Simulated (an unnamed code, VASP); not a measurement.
**ZrCl4 in two plane-wave programs**

Wanted: the spread between two codes on one cell, functional and k mesh. The cell is taken from a series of runs on this material, whose earlier steps may have relaxed, scaled, displaced or heated it; both programs get it as it stands.

Calculated with the unnamed code; plane waves, with VASP 6.6.1 beside it; PBE with D3(BJ).

### 1. The starting structure

It takes space group P2/c (No. 13, monoclinic). The conventional cell has a = 6.361 Å, b = 7.407 Å, c = 6.256 Å, α = 90.00°, β = 109.30°, γ = 90.00°. Nearest to Zr lie 6 Cl at 2.31 to 2.66 Å. Nearest to Cl lie 2 Zr at 2.50 to 2.66 Å. Nearest to Cl lie 1 Zr at 2.31 Å. Farther neighbours and most contacts between anions are not listed.

### 2. The unnamed code: relaxation of cell and atoms, PBE with D3(BJ)

The unnamed code runs on its default PAW (the set named soft_2) files.

The relaxed volume is the usual yardstick between codes: in a stiff, nearly cubic crystal its relative difference is about their pressure difference at one cell divided by the bulk modulus.

Input file input.yaml:

```yaml
crystal:
  lattice:
    - [6.361, 0.0, 0.0]
    - [0.0, 7.407, 0.0]
    - [-2.0676980408, 0.0, 5.9044187531]
  atoms:
    - { symbol: Zr, position: [0.0, 0.1641, 0.25] }
    - { symbol: Zr, position: [0.0, 0.8359, 0.75] }
    - { symbol: Cl, position: [0.2263, 0.1076, 0.9978] }
    - { symbol: Cl, position: [0.7737, 0.1076, 0.5022] }
    - { symbol: Cl, position: [0.7737, 0.8924, 0.0022] }
    - { symbol: Cl, position: [0.2263, 0.8924, 0.4978] }
    - { symbol: Cl, position: [0.7448, 0.3629, 0.0205] }
    - { symbol: Cl, position: [0.2552, 0.3629, 0.4795] }
    - { symbol: Cl, position: [0.2552, 0.6371, 0.9795] }
    - { symbol: Cl, position: [0.7448, 0.6371, 0.5205] }
kpoints:
  mp_grid: { grid: [4, 4, 4] }
hamiltonian:
  xc: pbe
  dispersion: d3bj
scf:
  occupations: { method: gaussian, width: 0.02 }
output:
  forces: true
  stress: true
  eigenvalues: true
  write_density: true
  write_potential: true
  elf: true
  volumetric_format: npy
relax:
  adjacent_minimum: "off"
  f_tol: 0.005
  max_steps: 60
  cell: { stress_tol: 0.03 }
```

Started as:

```
$ dft run input.yaml --threads 8 --pin off --max-ram 16384MiB --backend cpu --events-out ev --progress --plain --runs-dir out
```

Numbers of over 12 decimals in the logs are rounded to 6 here.

Log:

```text
Engine: dft, aarch64-unknown-linux-gnu
Pseudopotentials: kind: paw
Pseudopotential: Zr, paw, valence charge 12, recommended cutoff 420 eV (normal), Zr.paw
Pseudopotential: Cl, paw, valence charge 7, recommended cutoff 420 eV (normal), Cl.paw
Functional definition: PBE
  parameter kappa = 0.804
  parameter beta = 0.066725
  exchange = pbe_x(kappa = kappa, mu = beta*pi^2/3)
  correlation = pbe_c(beta = beta)
Crystal: 10 atoms, lattice volume = 278.192 Å³
Basis set: ecut = 420 eV, 5459 PW (Γ), exchange–correlation on 90×100×90 points (8 copies of the dense FFT grid, shifted against one another)
Bands: 50, of which v1, the nominal top of the filled ones, is band 40 counted from 1 (39 counted from 0)
Symmetry: 4 space group operations
Space group: P2/c (ITA 13), of the structure as read, at distance tolerance 6.5e-5 Å
k-points: 30 of 64
Non-local potential: Zr, projectors of the file, l = 0: 3, l = 1: 2, l = 2: 2, l = 3: 2
Non-local potential: Cl, projectors of the file, l = 0: 2, l = 1: 2, l = 2: 2
PAW form: soft (Blöchl's): semilocal exchange-correlation on the pseudo side does not see the compensation charge
PAW one-centre angular grid: Zr, 590 points (default); XC on 64 Gauss nodes
PAW one-centre angular grid: Cl, 110 points (default); XC on 64 Gauss nodes
Initial density: superposition of atomic densities (neutral atoms: chi_scale 0, normalization atom), corrected by the library's trained network
Initial wavefunctions: pseudopotential atomic-orbital guess
Functional: x = pbe(κ = 0.804, μ = 0.219515), c = pbe(β = 0.066725)
SCF iter   1: F=—  HF=-17023.734414 eV  |F-HF|=—  |Δ(HF+E_count)|=         —  Δρ=1.22e-3  dr2=2.51e-3  ethr=1.77e-3  ⟨swp⟩=8.5  Hψ=6571  notcnv=0
preconditioner: auto → Resta (q_TF=auto, 2.217 Å⁻¹)  ε∞=4.7  [insulator: Δε(μ)=3.661 eV  Ē_g=9.227 eV  σ=0.020 eV  W_gap=1.00  n_scr=56 (ndim 8)  ℏωp=17.8 eV  f_vac=0.078  D(μ)=0.00/eV (n_scr^D=0)  ε∞_Penn≈4.7]
SCF iter   2: F=—  HF=-17023.733051 eV  |F-HF|=—  |Δ(HF+E_count)|=   1.36e-3  Δρ=6.65e-4  dr2=6.68e-4  ethr=3.13e-6  ⟨swp⟩=2.0  Hψ=2972  notcnv=0  defer=77
SCF iter   3: F=—  HF=-17023.733589 eV  |F-HF|=—  |Δ(HF+E_count)|=   5.39e-4  Δρ=2.33e-4  dr2=1.61e-4  ethr=8.34e-7  ⟨swp⟩=2.8  Hψ=2886  notcnv=0  defer=77
SCF iter   4: F=—  HF=-17023.733689 eV  |F-HF|=—  |Δ(HF+E_count)|=   9.97e-5  Δρ=5.14e-5  dr2=9.21e-6  ethr=2.01e-7  ⟨swp⟩=2.4  Hψ=2297  notcnv=0  defer=77
SCF iter   5: F=—  HF=-17023.733435 eV  |F-HF|=—  |Δ(HF+E_count)|=   2.53e-4  Δρ=1.53e-5  dr2=1.27e-6  ethr=1.15e-8  ⟨swp⟩=2.0  Hψ=2108  notcnv=0  defer=77
SCF iter   6: F=-17023.733437 eV  HF=-17023.733437 eV  |F-HF|=7.12e-8  |Δ(HF+E_count)|=   1.28e-6  Δρ=4.83e-6  dr2=8.85e-8  ethr=1.25e-10  ⟨swp⟩=10.2  Hψ=10421  notcnv=0
SCF 1 converged in 6 iterations: F = -17023.733437 eV  dr2 = 8.85e-8
  greatest PAW one-centre occupation: 0.995 electrons in one spin orbital (limit 2), on the Zr atom at site 1 (counted from 0), in its partial waves of l = 0
relax step   1: F+E_penalty+E_count = -17023.73343676 eV  Δ(F+E_penalty+E_count) = +0.000e0 eV  max|allowed force component| = 2.229e-1 eV/Å  Δτ_max = 0.0000 Å  P = +0.958 GPa  Ω = 278.192 Å³  (6 SCF iters, dr2 threshold 1.00e-7 eV, accepted)
[...]
relax step   5: F+E_penalty+E_count = -17023.75447297 eV  Δ(F+E_penalty+E_count) = -2.511e-4 eV  max|allowed force component| = 2.111e-2 eV/Å  Δτ_max = 0.0072 Å  P = +0.025 GPa  Ω = 277.738 Å³  energy of the carried Pulay correction = +3.155e-5 eV  (6 SCF iters, dr2 threshold 1.53e-8 eV, accepted)
[...]
relax step   6: F+E_penalty+E_count = -17023.75452262 eV  Δ(F+E_penalty+E_count) = -4.965e-5 eV  max|allowed force component| = 2.746e-3 eV/Å  Δτ_max = 0.0049 Å  P = -0.002 GPa  Ω = 278.040 Å³  energy of the carried Pulay correction = +1.055e-5 eV  (6 SCF iters, dr2 threshold 2.79e-8 eV, accepted)
[...]
relax step   7: F+E_penalty+E_count = -17023.75452556 eV  Δ(F+E_penalty+E_count) = -2.943e-6 eV  max|allowed force component| = 2.786e-3 eV/Å  Δτ_max = 0.0000 Å  P = -0.002 GPa  Ω = 278.040 Å³  stress off target by 8.48e-3 GPa  SCF on the basis re-selected at this cell (its energy is not comparable with the rows above)  (5 SCF iters)
basis re-selected at this cell: Δ(F+E_penalty+E_count) = -2.943e-6 eV, ΔP = -0.000 GPa vs the last step (what re-selecting the basis moved, of the pressure what is left beyond the Pulay correction that the steps carried, after the strain that the cell walked since its last selection, with what the two solves' SCF thresholds leave and, on support functions, any second-order correction that the steps lacked; it is no m [...]
SCF converged after 5 iterations
Free energy (F): -17023.754526 eV
Harris-Foulkes:  -17023.754526 eV  (|F-HF|=6.18e-11)
Internal energy: -17023.754526 eV  (E = F + TS)
E sigma→0 (E₀):  -17023.754526 eV
Fermi energy:    3.589131 eV
--- Per-component energies (eV) ---
  E_band       = -642.601724
  E_kinetic    = 1950.908246
  E_local      = -4733.763982  (includes V_loc(G=0)·N_el)
  E_nonlocal   = 382.542430
  E_hartree    = 1623.247831
  E_xc         = -1179.691940
  E_vxc        = -1356.723987  (∫ρ·V_xc dr)
  E_paw        = -11179.648532  (= ΣΔE_a)
  E_vpaw       = -132.061027  (= ΣTr[D̂ρ^β])
  E_aug_tail   = 0.000772  (compensation charges beyond the density's cutoff)
  E_ewald      = -3885.290933
  E_disp       = -2.058418  (pairwise vdW)
  E_smearing   = -0.000000  (= −TS)
  E_closure    = -0.000000  (closes the sum)
  Σ components = -17023.754526   (vs F -17023.754526, Δ=0.00e0)
--- Forces (eV/Å), atoms counted from 1 ---
  atom   1  Zr     0.00000000     0.00278602     0.00000000
  atom   2  Zr     0.00000000    -0.00278602     0.00000000
  atom   3  Cl     0.00003686     0.00079692     0.00142685
  atom   4  Cl    -0.00003686     0.00079692    -0.00142685
  atom   5  Cl    -0.00003686    -0.00079692    -0.00142685
  atom   6  Cl     0.00003686    -0.00079692     0.00142685
  atom   7  Cl     0.00015730    -0.00151635     0.00083216
  atom   8  Cl    -0.00015730    -0.00151635    -0.00083216
  atom   9  Cl    -0.00015730     0.00151635    -0.00083216
  atom  10  Cl     0.00015730     0.00151635     0.00083216
  max |Σ_I F_I| component: 8.67e-19 eV/Å
--- Stress (GPa, compression-positive) ---
        0.001029       0.000000       0.003123
        0.000000      -0.000678       0.000000
        0.003123       0.000000      -0.007451
  P = ⅓ Tr σ = -0.0024 GPa (-0.024 kbar)
--- Band table (eV; the first three rows and the last of 30) ---
  k-point 0: bands = [... 36 lower, 1.4595, 1.5166, 1.7616, 1.7938, 5.4323, 5.4941, 5.6758, 5.8055, ... 6 higher]
  k-point 1: bands = [... 36 lower, 1.4300, 1.5542, 1.6835, 1.7201, 5.4926, 5.5748, 5.6397, 5.6820, ... 6 higher]
  k-point 2: bands = [... 36 lower, 1.4889, 1.4889, 1.6540, 1.6540, 5.4589, 5.4589, 5.7221, 5.7221, ... 6 higher]
  k-point 29: bands = [... 36 lower, 1.5319, 1.5319, 1.6378, 1.6378, 5.4955, 5.4955, 5.6510, 5.6510, ... 6 higher]
--- Relaxed structure (6 steps of the walk, 6 accepted, 1 SCFs on fresh bases) ---
  F+E_penalty+E_count = -17023.75452556 eV   max|allowed force component| = 2.786e-3 eV/Å   (the final SCF, on the basis selected at the relaxed cell)
  cell:  # Å, volume = 278.0402 Å³
    - [6.346789, 0.0, 0.039684]
    - [0.0, 7.433073, 0.0]
    - [-2.026243, 0.0, 5.880991]
  atoms:
    - { symbol: Zr, position: [0.0, 0.165945, 0.25] }
    - { symbol: Zr, position: [2.7755575615628914e-17, 0.834055, 0.75] }
    - { symbol: Cl, position: [0.228801, 0.107957, 0.996138] }
    - { symbol: Cl, position: [0.771199, 0.107957, 0.503862] }
    - { symbol: Cl, position: [0.771199, 0.892043, 0.0038621] }
    - { symbol: Cl, position: [0.228801, 0.892043, 0.496138] }
    - { symbol: Cl, position: [0.744168, 0.365026, 0.017792] }
    - { symbol: Cl, position: [0.255832, 0.365026, 0.482208] }
    - { symbol: Cl, position: [0.255832, 0.634974, 0.982208] }
    - { symbol: Cl, position: [0.744168, 0.634974, 0.517792] }
```

The job ended after 32 s (8 threads of Arm Neoverse V1, shared host; peak memory 1.2 GiB).

Reading the cycles: dr2 is the Hartree energy of the density residual (eV), the measure of convergence; HF is the Harris–Foulkes estimate of the energy, which meets the free energy F at convergence.

### 3. VASP: relaxation of cell and atoms, PBE with D3(BJ)

The same cell, functional, mesh and smearing now go to VASP, with its own data sets.

Lines of VASP's logs that name or quote its potential files are left out.

Input file INCAR:

```
SYSTEM = ZrCl4
PREC = Accurate
ENCUT = 500
EDIFF = 1E-07
NELM = 120
ISMEAR = 0
SIGMA = 0.02
LREAL = .FALSE.
ALGO = Normal
GGA = PE
IVDW = 12
NBANDS = 50
LASPH = .TRUE.
LORBIT = 11
LWAVE = .FALSE.
LCHARG = .FALSE.
ISIF = 3
IBRION = 2
NSW = 80
EDIFFG = -0.005
GGA_COMPAT = .FALSE.
NELMIN = 4
EFERMI = MIDGAP
KPAR = 2
```

Input file POSCAR:

```
ZrCl4
1.0
    6.3610000000      0.0000000000      0.0000000000
    0.0000000000      7.4070000000      0.0000000000
   -2.0676980000      0.0000000000      5.9044190000
Zr Cl
2 8
Direct
    0.9999999352      0.1641000405      0.2500000423
    0.9999999352      0.8358999595      0.7500000423
    0.2262998966      0.1075999730      0.9978000376
    0.7736999738      0.1075999730      0.5022000470
    0.7736999738      0.8924000270      0.0022000470
    0.2262998966      0.8924000270      0.4978000375
    0.7447999455      0.3628999595      0.0205000694
    0.2551999250      0.3628999595      0.4795000152
    0.2551999250      0.6371000405      0.9795000152
    0.7447999455      0.6371000405      0.5205000694
```

Input file KPOINTS:

```
Automatic mesh
0
Gamma
4 4 4
0 0 0
```

The projector-augmented-wave data sets are Zr_sv and Cl (PBE family, release 64).

Started as:

```
$ mpirun -np 2 vasp_std
```

Log:

```text
[banner, memory and clock lines left out]
running    2 mpi-ranks, on    1 nodes
 distrk:  each k-point on    1 cores,    2 groups
 distr:  one band on    1 cores,    1 groups

 POSCAR found type information on POSCAR ZrCl
 POSCAR found :  2 types and      10 ions
 LDA part: xc-table for (Slater+PW92), standard interpolation
 POSCAR, INCAR and KPOINTS ok, starting setup
 FFT: planning ... GRIDC
 FFT: planning ... GRID_SOFT
 FFT: planning ... GRID
 WAVECAR not read
 entering main loop
       N       E                     dE             d eps       ncg     rms          rms(c)
DAV:   1     0.703123715474E+03    0.70312E+03   -0.36838E+04  3000   0.138E+03
DAV:   2     0.102826295553E+02   -0.69284E+03   -0.66854E+03  4000   0.330E+02
DAV:   3    -0.506594063629E+02   -0.60942E+02   -0.60493E+02  4088   0.969E+01
DAV:   4    -0.542491503188E+02   -0.35897E+01   -0.35859E+01  5168   0.204E+01
DAV:   5    -0.543893712107E+02   -0.14022E+00   -0.14021E+00  4120   0.294E+00    0.249E+01
DAV:   6    -0.497718531917E+02    0.46175E+01   -0.88108E+00  3366   0.147E+01    0.117E+01
DAV:   7    -0.497075048017E+02    0.64348E-01   -0.17923E+00  4630   0.459E+00    0.513E+00
DAV:   8    -0.497212960532E+02   -0.13791E-01   -0.23068E-01  3506   0.225E+00    0.122E+00
DAV:   9    -0.497206796648E+02    0.61639E-03   -0.38190E-02  3652   0.948E-01    0.100E+00
DAV:  10    -0.497206260410E+02    0.53624E-04   -0.54825E-03  3810   0.383E-01    0.446E-01
DAV:  11    -0.497206454353E+02   -0.19394E-04   -0.10492E-03  3798   0.153E-01    0.160E-01
DAV:  12    -0.497206672635E+02   -0.21828E-04   -0.18744E-04  3372   0.561E-02    0.115E-02
DAV:  13    -0.497206708910E+02   -0.36275E-05   -0.11043E-05  4400   0.154E-02    0.734E-03
DAV:  14    -0.497206735366E+02   -0.26456E-05   -0.50458E-06  3378   0.117E-02    0.504E-03
DAV:  15    -0.497206733589E+02    0.17773E-06   -0.62416E-07  3342   0.507E-03    0.164E-03
DAV:  16    -0.497206734752E+02   -0.11637E-06   -0.11770E-07  2032   0.176E-03    0.163E-03
DAV:  17    -0.497206734088E+02    0.66409E-07   -0.29284E-08  1648   0.742E-04
   1 F= -.51775094E+02 E0= -.51775094E+02  d E =-.517751E+02
[... from here on, the cycles between the ionic steps are left out ...]
   2 F= -.51766014E+02 E0= -.51766014E+02  d E =0.907933E-02
   3 F= -.51790657E+02 E0= -.51790657E+02  d E =-.155631E-01
  16 F= -.51796018E+02 E0= -.51796018E+02  d E =-.288514E-03
  17 F= -.51796069E+02 E0= -.51796069E+02  d E =-.502581E-04
  18 F= -.51796071E+02 E0= -.51796071E+02  d E =-.525360E-04
  19 F= -.51796097E+02 E0= -.51796097E+02  d E =-.256463E-04
  20 F= -.51796152E+02 E0= -.51796152E+02  d E =-.805269E-04
  21 F= -.51796124E+02 E0= -.51796124E+02  d E =-.531686E-04
  22 F= -.51796162E+02 E0= -.51796162E+02  d E =-.912580E-04
  23 F= -.51796183E+02 E0= -.51796183E+02  d E =-.207179E-04
  24 F= -.51796184E+02 E0= -.51796184E+02  d E =-.214821E-04
 curvature:  -1.41 expect dE=-0.458E-04 dE for cont linesearch -0.120E-07
 trial: gam= 0.76760 g(F)=  0.224E-04 g(S)=  0.101E-04 ort = 0.995E-06 (trialstep = 0.823E+00)
 search vector abs. value=  0.103E-03
 bond charge predicted
       N       E                     dE             d eps       ncg     rms          rms(c)
DAV:   1    -0.497204330303E+02   -0.86816E-04   -0.71417E-03  3000   0.380E-01    0.406E-02
DAV:   2    -0.497204532600E+02   -0.20230E-04   -0.31157E-04  3312   0.834E-02    0.205E-02
DAV:   3    -0.497204497553E+02    0.35047E-05   -0.71885E-06  4182   0.125E-02    0.131E-02
DAV:   4    -0.497204472549E+02    0.25004E-05   -0.90586E-06  3310   0.130E-02    0.455E-03
DAV:   5    -0.497204472383E+02    0.16565E-07   -0.11228E-06  3078   0.443E-03    0.174E-03
DAV:   6    -0.497204470894E+02    0.14893E-06   -0.17062E-07  1560   0.188E-03    0.706E-04
DAV:   7    -0.497204470571E+02    0.32300E-07   -0.93327E-08  1500   0.128E-03
  25 F= -.51796204E+02 E0= -.51796204E+02  d E =-.200891E-04
 trial-energy change:   -0.000020  1 .order   -0.000019   -0.000027   -0.000012
 step:   1.2611(harm=  1.4221)  dis= 0.00089  next Energy=   -51.796207 (dE=-0.233E-04)
 reached required accuracy - stopping structural energy minimisation
```

(Part 1 of 2 ends here.)

[Lines on the potential files, build, host, timing and source positions are cut from VASP's logs without a mark.]

[Logs are printed without paths, hosts, clocks, repeated set-up lines and the standing remarks that a program may print on its own settings, such as how far it seeks lower states.]

[Hosts, paths, dates, database ids (printed as entryN), source tags and the programs' standing remarks are cut or masked in the printed files.]

[VASP runs that did not converge can be left out without a line of their own.]
